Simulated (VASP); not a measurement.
# Ti2CCl2 in VASP: further runs, part 3 of 3

VASP 6.6.1. The steps go on from the part before.

### Step 5. Work function, RPBE

Contents of INCAR:

```
ALGO = Normal ; DIPOL = 0.5 0.5 0.500
EDIFF = 1E-6 ; ENCUT = 520
GGA = RP ; IDIPOL = 3
ISIF = 2 ; ISMEAR = -1
LASPH = True ; LCHARG = True
LDIPOL = True ; LELF = True
LREAL = False ; LVACPOTAV = True
LVHAR = True ; LWAVE = False
NELM = 100 ; PREC = Accurate
SIGMA = 0.05
```

Contents of KPOINTS:

```
k-points
0
Gamma
  7 7 1
```

Contents of POSCAR:

```
Ti2CCl2
1.0
    3.2337955393      0.0000000000      0.0000000000
   -1.6168977697      2.8005490877      0.0000000000
    0.0000000000      0.0000000000     29.8065792579
Cl Ti C
4 4 2
Direct
    0.3333333300      0.6666666600      0.2516222991
    0.6666666700      0.3333333400      0.4378077452
    0.3333333300      0.6666666600      0.5621922548
    0.6666666700      0.3333333400      0.7483777009
    0.6666666700      0.3333333400      0.3082159092
    0.3333333300      0.6666666600      0.3812141350
    0.6666666700      0.3333333400      0.6187858650
    0.3333333300      0.6666666600      0.6917840908
    0.0000000000      0.0000000000      0.3447150221
    0.0000000000      0.0000000000      0.6552849779
```

Potentials or basis: VASP PAW PBE potentials, release 64 (Cl, Ti_sv, C).

Run with:

```
$ cat potpaw_PBE.64/Cl/POTCAR potpaw_PBE.64/Ti_sv/POTCAR potpaw_PBE.64/C/POTCAR > POTCAR
$ mpirun -np 1 vasp_std > vasp.out
```

OUTCAR:

```text
EDIFF = 1E-6
   ENCUT = 520
   GGA = RP
   ISIF = 2
   ISMEAR = -1
   LASPH = True
   LREAL = False
   NELM = 100
   PREC = Accurate

 ion  position               nearest neighbor table
   1  0.333  0.667  0.252-   5 2.52   5 2.52   5 2.52
   2  0.667  0.333  0.438-   6 2.52   6 2.52   6 2.52
   3  0.333  0.667  0.562-   7 2.52   7 2.52   7 2.52
   4  0.667  0.333  0.748-   8 2.52   8 2.52   8 2.52
   5  0.667  0.333  0.308-   9 2.16   9 2.16   9 2.16   1 2.52   1 2.52   1 2.52   6 2.87   6 2.87
                             6 2.87
   6  0.333  0.667  0.381-   9 2.16   9 2.16   9 2.16   2 2.52   2 2.52   2 2.52   5 2.87   5 2.87
                             5 2.87
   7  0.667  0.333  0.619-  10 2.16  10 2.16  10 2.16   3 2.52   3 2.52   3 2.52   8 2.87   8 2.87
                             8 2.87
   8  0.333  0.667  0.692-  10 2.16  10 2.16  10 2.16   4 2.52   4 2.52   4 2.52   7 2.87   7 2.87
                             7 2.87
   9  0.000  0.000  0.345-   5 2.16   6 2.16   5 2.16   6 2.16   5 2.16   6 2.16
  10  0.000  0.000  0.655-   8 2.16   7 2.16   8 2.16   7 2.16   8 2.16   7 2.16

  LATTYP: Found a hexagonal cell.
 ALAT       =     3.2337955393
 C/A-ratio  =     9.2172120642

[... 611 lines left out ...]
     49       4.1992      0.00000
     50       4.2320      0.00000

------------------------ aborting loop because EDIFF is reached ----------------------------------------

  FORCE on cell =-STRESS in cart. coord.  units (eV):
  Direction    XX          YY          ZZ          XY          YZ          ZX
  --------------------------------------------------------------------------------------
  -------------------------------------------------------------------------------------
  Total        2.8733646      2.8733646      2.3512307     -0.0000000      0.0000000      0.0000000
  in kB       17.0542815     17.0542815     13.9552601     -0.0000000      0.0000000      0.0000000
  external PRESSURE =      16.0212744 kB  Pullay stress =       0.0000000 kB

 VOLUME and BASIS-vectors are now :
 -----------------------------------------------------------------------------
  energy-cutoff  :      520.00
  volume of cell :      269.94
      direct lattice vectors                 reciprocal lattice vectors
     3.233795539  0.000000000  0.000000000     0.309234145  0.178536417  0.000000000
    -1.616897770  2.800549088  0.000000000     0.000000000  0.357072834  0.000000000
     0.000000000  0.000000000 29.806579258     0.000000000  0.000000000  0.033549640

 POSITION                                       TOTAL-FORCE (eV/Angst)
 -----------------------------------------------------------------------------------
     -0.00000      1.86703      7.50000        -0.000000      0.000000     -0.105173
      1.61690      0.93352     13.04955        -0.000000      0.000000      0.046554
     -0.00000      1.86703     16.75703         0.000000     -0.000000     -0.046554
      1.61690      0.93352     22.30658         0.000000     -0.000000      0.105173
      1.61690      0.93352      9.18686        -0.000000      0.000000     -0.232505
     -0.00000      1.86703     11.36269         0.000000     -0.000000      0.228304
      1.61690      0.93352     18.44389        -0.000000      0.000000     -0.228304
     -0.00000      1.86703     20.61972        -0.000000     -0.000000      0.232505
      0.00000      0.00000     10.27478         0.000000      0.000000     -0.001073
      0.00000      0.00000     19.53180         0.000000      0.000000      0.001073
 -----------------------------------------------------------------------------------
    total drift:                                0.000000     -0.000000     -0.000000

  FREE ENERGIE OF THE ION-ELECTRON SYSTEM (eV)
  ---------------------------------------------------
  free  energy   TOTEN  =       -67.1699004859 eV

  energy  without entropy=      -67.1429471614  energy(sigma->0) =      -67.15642382

 vacuum level on the upper side and lower side of the slab         6.755         6.755
```

It took 5.7 min on 1 thread of Intel Xeon Platinum 8175M at 2.50GHz (Skylake/Cascade Lake), shared host; peak memory 0.39 GiB.

Results:

```yaml
Free_energy: -67.1699 eV
Largest_force: 0.233 eV/Å
Band_gap_on_the_k_mesh: none (metal or under the smearing width)
Work_function_of_the_upper_face: 4.43 eV
Work_function_of_the_lower_face: 4.43 eV
```

Forces in eV/Å, atoms in the order of the input:
```
Cl   0.000  0.000 -0.105
Cl   0.000  0.000  0.047
Cl   0.000  0.000 -0.047
Cl   0.000  0.000  0.105
Ti   0.000  0.000 -0.233
Ti   0.000  0.000  0.228
Ti   0.000  0.000 -0.228
Ti   0.000  0.000  0.233
C    0.000  0.000 -0.001
C    0.000  0.000  0.001
```

Caveat: the PAW data sets were made with another functional, which shifts forces and pressure a little; semilocal functionals often make such compounds metallic where correlation or magnetic order opens a gap, which also shifts bond lengths.

### Step 6. Work function, revPBE

Changes to INCAR since step 5:

```diff
@@ -2,3 +2,3 @@
 EDIFF = 1E-6 ; ENCUT = 520
-GGA = RP ; IDIPOL = 3
+GGA = RE ; IDIPOL = 3
 ISIF = 2 ; ISMEAR = -1
```

KPOINTS is that of step 5.

POSCAR is that of step 5.

Potentials or basis: VASP PAW PBE potentials, release 64 (Cl, Ti_sv, C).

Run with:

```
$ cat potpaw_PBE.64/Cl/POTCAR potpaw_PBE.64/Ti_sv/POTCAR potpaw_PBE.64/C/POTCAR > POTCAR
$ mpirun -np 1 vasp_std > vasp.out
```

OUTCAR:

```text
EDIFF = 1E-6
   ENCUT = 520
   GGA = RE
   ISIF = 2
   ISMEAR = -1
   LASPH = True
   LREAL = False
   NELM = 100
   PREC = Accurate

 ion  position               nearest neighbor table
   1  0.333  0.667  0.252-   5 2.52   5 2.52   5 2.52
   2  0.667  0.333  0.438-   6 2.52   6 2.52   6 2.52
   3  0.333  0.667  0.562-   7 2.52   7 2.52   7 2.52
   4  0.667  0.333  0.748-   8 2.52   8 2.52   8 2.52
   5  0.667  0.333  0.308-   9 2.16   9 2.16   9 2.16   1 2.52   1 2.52   1 2.52   6 2.87   6 2.87
                             6 2.87
   6  0.333  0.667  0.381-   9 2.16   9 2.16   9 2.16   2 2.52   2 2.52   2 2.52   5 2.87   5 2.87
                             5 2.87
   7  0.667  0.333  0.619-  10 2.16  10 2.16  10 2.16   3 2.52   3 2.52   3 2.52   8 2.87   8 2.87
                             8 2.87
   8  0.333  0.667  0.692-  10 2.16  10 2.16  10 2.16   4 2.52   4 2.52   4 2.52   7 2.87   7 2.87
                             7 2.87
   9  0.000  0.000  0.345-   5 2.16   6 2.16   5 2.16   6 2.16   5 2.16   6 2.16
  10  0.000  0.000  0.655-   8 2.16   7 2.16   8 2.16   7 2.16   8 2.16   7 2.16

  LATTYP: Found a hexagonal cell.
 ALAT       =     3.2337955393
 C/A-ratio  =     9.2172120642

  Lattice vectors:

 A1 = (   3.2337955393,   0.0000000000,   0.0000000000)
 A2 = (  -1.6168977697,   2.8005490877,   0.0000000000)
 A3 = (   0.0000000000,   0.0000000000,  29.8065792579)

Analysis of symmetry for initial positions (statically):
=====================================================================
 Subroutine PRICEL returns:
 Original cell was already a primitive cell.

 Routine SETGRP: Setting up the symmetry group for a
 hexagonal supercell.

 Subroutine GETGRP returns: Found 12 space group operations
 (whereof 12 operations were pure point group operations)
 out of a pool of 24 trial point group operations.

The static configuration has the point symmetry D_3d.

Analysis of symmetry for dynamics (positions and initial velocities):
=====================================================================
 Subroutine PRICEL returns:
 Original cell was already a primitive cell.

 Routine SETGRP: Setting up the symmetry group for a
 hexagonal supercell.

 Subroutine GETGRP returns: Found 12 space group operations
 (whereof 12 operations were pure point group operations)
 out of a pool of 24 trial point group operations.

The dynamic configuration has the point symmetry D_3d.

 Subroutine INISYM returns: Found 12 space group operations
 (whereof 12 operations are pure point group operations),
 and found     1 'primitive' translations

----------------------------------------------------------------------------------------

                                     Primitive cell

  volume of cell :     269.9404

  direct lattice vectors                    reciprocal lattice vectors
     3.233795539  0.000000000  0.000000000     0.309234145  0.178536417  0.000000000
    -1.616897770  2.800549088  0.000000000     0.000000000  0.357072834  0.000000000
     0.000000000  0.000000000 29.806579258     0.000000000  0.000000000  0.033549640

  length of vectors
[... 57 lines left out ...]
  0.285714  0.000000  0.000000      6.000000
  0.428571  0.000000  0.000000      6.000000
  0.142857  0.142857  0.000000      6.000000
  0.285714  0.142857  0.000000     12.000000
  0.428571  0.142857  0.000000      6.000000
  0.285714  0.285714  0.000000      6.000000
   k-points           NKPTS =      8   k-points in BZ     NKDIM =      8   number of bands    NBANDS=     50
   number of dos      NEDOS =    301   number of ions     NIONS =     10
   total plane-waves  NPLWV = 129024
   dimension x,y,z NGX =    24 NGY =   24 NGZ =  224
   dimension x,y,z NGXF=    48 NGYF=   48 NGZF=  448
   ions per type =               4   4   2
   NGX,Y,Z   is equivalent  to a cutoff of  12.34, 12.34, 12.49 a.u.
   NGXF,Y,Z  is equivalent  to a cutoff of  24.68, 24.68, 24.99 a.u.
 SYSTEM =  unknown system
   PREC   = accura    normal or accurate (medium, high low for compatibility)
   ISTART =      0    job   : 0-new  1-cont  2-samecut
   ICHARG =      2    charge: 1-file 2-atom 10-const
   ISPIN  =      1    spin polarized calculation?
   LNONCOLLINEAR =      F non collinear calculations
   LSORBIT =      F    spin-orbit coupling
   LASPH  =      T    aspherical Exc in radial PAW
   ENCUT  =  520.0 eV  38.22 Ry    6.18 a.u.   6.01  6.01 55.42*2*pi/ulx,y,z
   NELM   =    100;   NELMIN=  2; NELMDL= -5     # of ELM steps
   EDIFF  = 0.1E-05   stopping-criterion for ELM
[... 8 lines left out ...]
   TEBEG  =    0.0;   TEEND  =   0.0 temperature during run
   PSTRESS=    0.0 pullay stress
   NELECT =      84.0000    total number of electrons
   NUPDOWN=      -1.0000    fix difference up-down
   EMIN   =  10.00;   EMAX   =-10.00  energy-range for DOS
   EFERMI =   0.00;   METHOD = LEGACY
   ISMEAR =    -1;   SIGMA  =   0.05  broadening in eV -4-tet -1-fermi 0-gaus
   EFERMI_NEDOS =   21; number of points for ismear=-14 and -15
   IALGO  =     38    algorithm
   IMIX   =      4    mixing-type and parameters
     AMIX     =   0.40;   BMIX     =  1.00
     AMIX_MAG =   1.60;   BMIX_MAG =  1.00
  volume/ion in A,a.u.               =      26.99       182.16
  Fermi-wavevector in a.u.,A,eV,Ry     =   1.109376  2.096416 16.744885  1.230714
  Thomas-Fermi vector in A             =   2.245914
   LORBIT       =      0    0 simple, 1 ext, 2 COOP (PROOUT), +10 PAW based schemes
   GGA     = RE    functional components
   LHFCALC =     F    Hartree Fock is set to
   AEXX    =    0.0000 exact exchange contribution
   IVDW    =     0    specifies the selected vdW correction
   LEPSILON=     F    determine dielectric tensor
   LRPA    =     F    only Hartree local field effects (RPA)
 non-spin polarized calculation
  energy-cutoff  :      520.00
  volume of cell :      269.94
 maximum number of plane-waves:      7350
   NGX = 13   NGY = 13   NGZ =111

 dipolmoment           0.000000      0.000000      0.000000 electrons x Angstroem

 number of electron      83.9999963 magnetization

 dipolmoment           0.000000      0.000000     -0.000000 electrons x Angstroem

 Free energy of the ion-electron system (eV)
  ---------------------------------------------------
  ext. energy  EPLUGINS =         0.00000000
  ---------------------------------------------------
  free energy    TOTEN  =       -67.72912921 eV

  energy without entropy =      -67.70228363  energy(sigma->0) =      -67.71570642

 E-fermi :   2.3111     XC(G=0):  -6.4450

 val. band max:        2.2660013888   @ k =   0.1429   0.1429   0.0000
 cond. band min:       2.4267826633   @ k =   0.1429   0.0000   0.0000
 fundamental gap:      0.1607812745
 Fermi energy:         2.3111447298

 k-point     1 :       0.0000    0.0000    0.0000
  band No.  band energies     occupation
      1     -55.3313      2.00000
      2     -55.3313      2.00000
      3     -55.2568      2.00000
      4     -55.2568      2.00000
      5     -31.7633      2.00000
      6     -31.7633      2.00000
[... 413 lines left out ...]
     49       4.1832      0.00000
     50       4.2159      0.00000

------------------------ aborting loop because EDIFF is reached ----------------------------------------

  FORCE on cell =-STRESS in cart. coord.  units (eV):
  Direction    XX          YY          ZZ          XY          YZ          ZX
  --------------------------------------------------------------------------------------
  -------------------------------------------------------------------------------------
  Total        2.0568114      2.0568114      1.6812951     -0.0000000     -0.0000000     -0.0000000
  in kB       12.2077934     12.2077934      9.9789912     -0.0000000     -0.0000000     -0.0000000
  external PRESSURE =      11.4648594 kB  Pullay stress =       0.0000000 kB

 VOLUME and BASIS-vectors are now :
 -----------------------------------------------------------------------------
  energy-cutoff  :      520.00
  volume of cell :      269.94
      direct lattice vectors                 reciprocal lattice vectors
     3.233795539  0.000000000  0.000000000     0.309234145  0.178536417  0.000000000
    -1.616897770  2.800549088  0.000000000     0.000000000  0.357072834  0.000000000
     0.000000000  0.000000000 29.806579258     0.000000000  0.000000000  0.033549640

 POSITION                                       TOTAL-FORCE (eV/Angst)
 -----------------------------------------------------------------------------------
     -0.00000      1.86703      7.50000        -0.000000      0.000000     -0.046882
      1.61690      0.93352     13.04955        -0.000000     -0.000000     -0.011430
     -0.00000      1.86703     16.75703         0.000000      0.000000      0.011430
      1.61690      0.93352     22.30658         0.000000     -0.000000      0.046882
      1.61690      0.93352      9.18686         0.000000      0.000000     -0.228584
     -0.00000      1.86703     11.36269         0.000000     -0.000000      0.225119
      1.61690      0.93352     18.44389        -0.000000     -0.000000     -0.225119
     -0.00000      1.86703     20.61972        -0.000000     -0.000000      0.228584
      0.00000      0.00000     10.27478         0.000000     -0.000000     -0.001059
      0.00000      0.00000     19.53180         0.000000     -0.000000      0.001059
 -----------------------------------------------------------------------------------
    total drift:                                0.000000     -0.000000     -0.000000

  FREE ENERGIE OF THE ION-ELECTRON SYSTEM (eV)
  ---------------------------------------------------
  free  energy   TOTEN  =       -67.7291292051 eV

  energy  without entropy=      -67.7022836335  energy(sigma->0) =      -67.71570642

 vacuum level on the upper side and lower side of the slab         6.737         6.737
```

It took 6 min on 1 thread of Intel Xeon Platinum 8175M at 2.50GHz (Skylake/Cascade Lake), shared host; peak memory 0.39 GiB.

What came out:

```
Free energy                     : -67.7291 eV
Largest force                   : 0.229 eV/Å
Band gap on the k mesh          : none (metal or under the smearing width)
Work function of the upper face : 4.43 eV
Work function of the lower face : 4.43 eV
```

Forces in eV/Å, atoms in the order of the input:
```
Cl   0.000  0.000 -0.047
Cl   0.000  0.000 -0.011
Cl   0.000  0.000  0.011
Cl   0.000  0.000  0.047
Ti   0.000  0.000 -0.229
Ti   0.000  0.000  0.225
Ti   0.000  0.000 -0.225
Ti   0.000  0.000  0.229
C    0.000  0.000 -0.001
C    0.000  0.000  0.001
```

Caveat: the PAW data sets were made with another functional, which shifts forces and pressure a little; semilocal functionals often make such compounds metallic where correlation or magnetic order opens a gap, which also shifts bond lengths.

### Step 7. The runs side by side

```tsv
level	potentials or basis	gap on the mesh (eV)	largest force (eV/Å)	work function (eV)
LDA	VASP PAW LDA potentials, release 64 (Cl, Ti_sv, C)	none	0.69	4.83
PBE	VASP PAW PBE potentials, release 64 (Cl, Ti_sv, C)	none	0.22	4.54
PBEsol	VASP PAW PBE potentials, release 64 (Cl, Ti_sv, C)	none	0.43	4.57
RPBE	VASP PAW PBE potentials, release 64 (Cl, Ti_sv, C)	none	0.23	4.43
revPBE	VASP PAW PBE potentials, release 64 (Cl, Ti_sv, C)	none	0.23	4.43
```

Alike in all rows: task work function; no spin polarisation; cell as given; k mesh 7 × 7 × 1; cutoff (eV) 520; smearing fermi-dirac 0.05 eV.

Caveats: semilocal functionals often make such compounds metallic where correlation or magnetic order opens a gap, which also shifts bond lengths; the PAW data sets were made with another functional, which shifts forces and pressure a little (some runs).

Absolute energies hang on the potentials; compare differences alone.
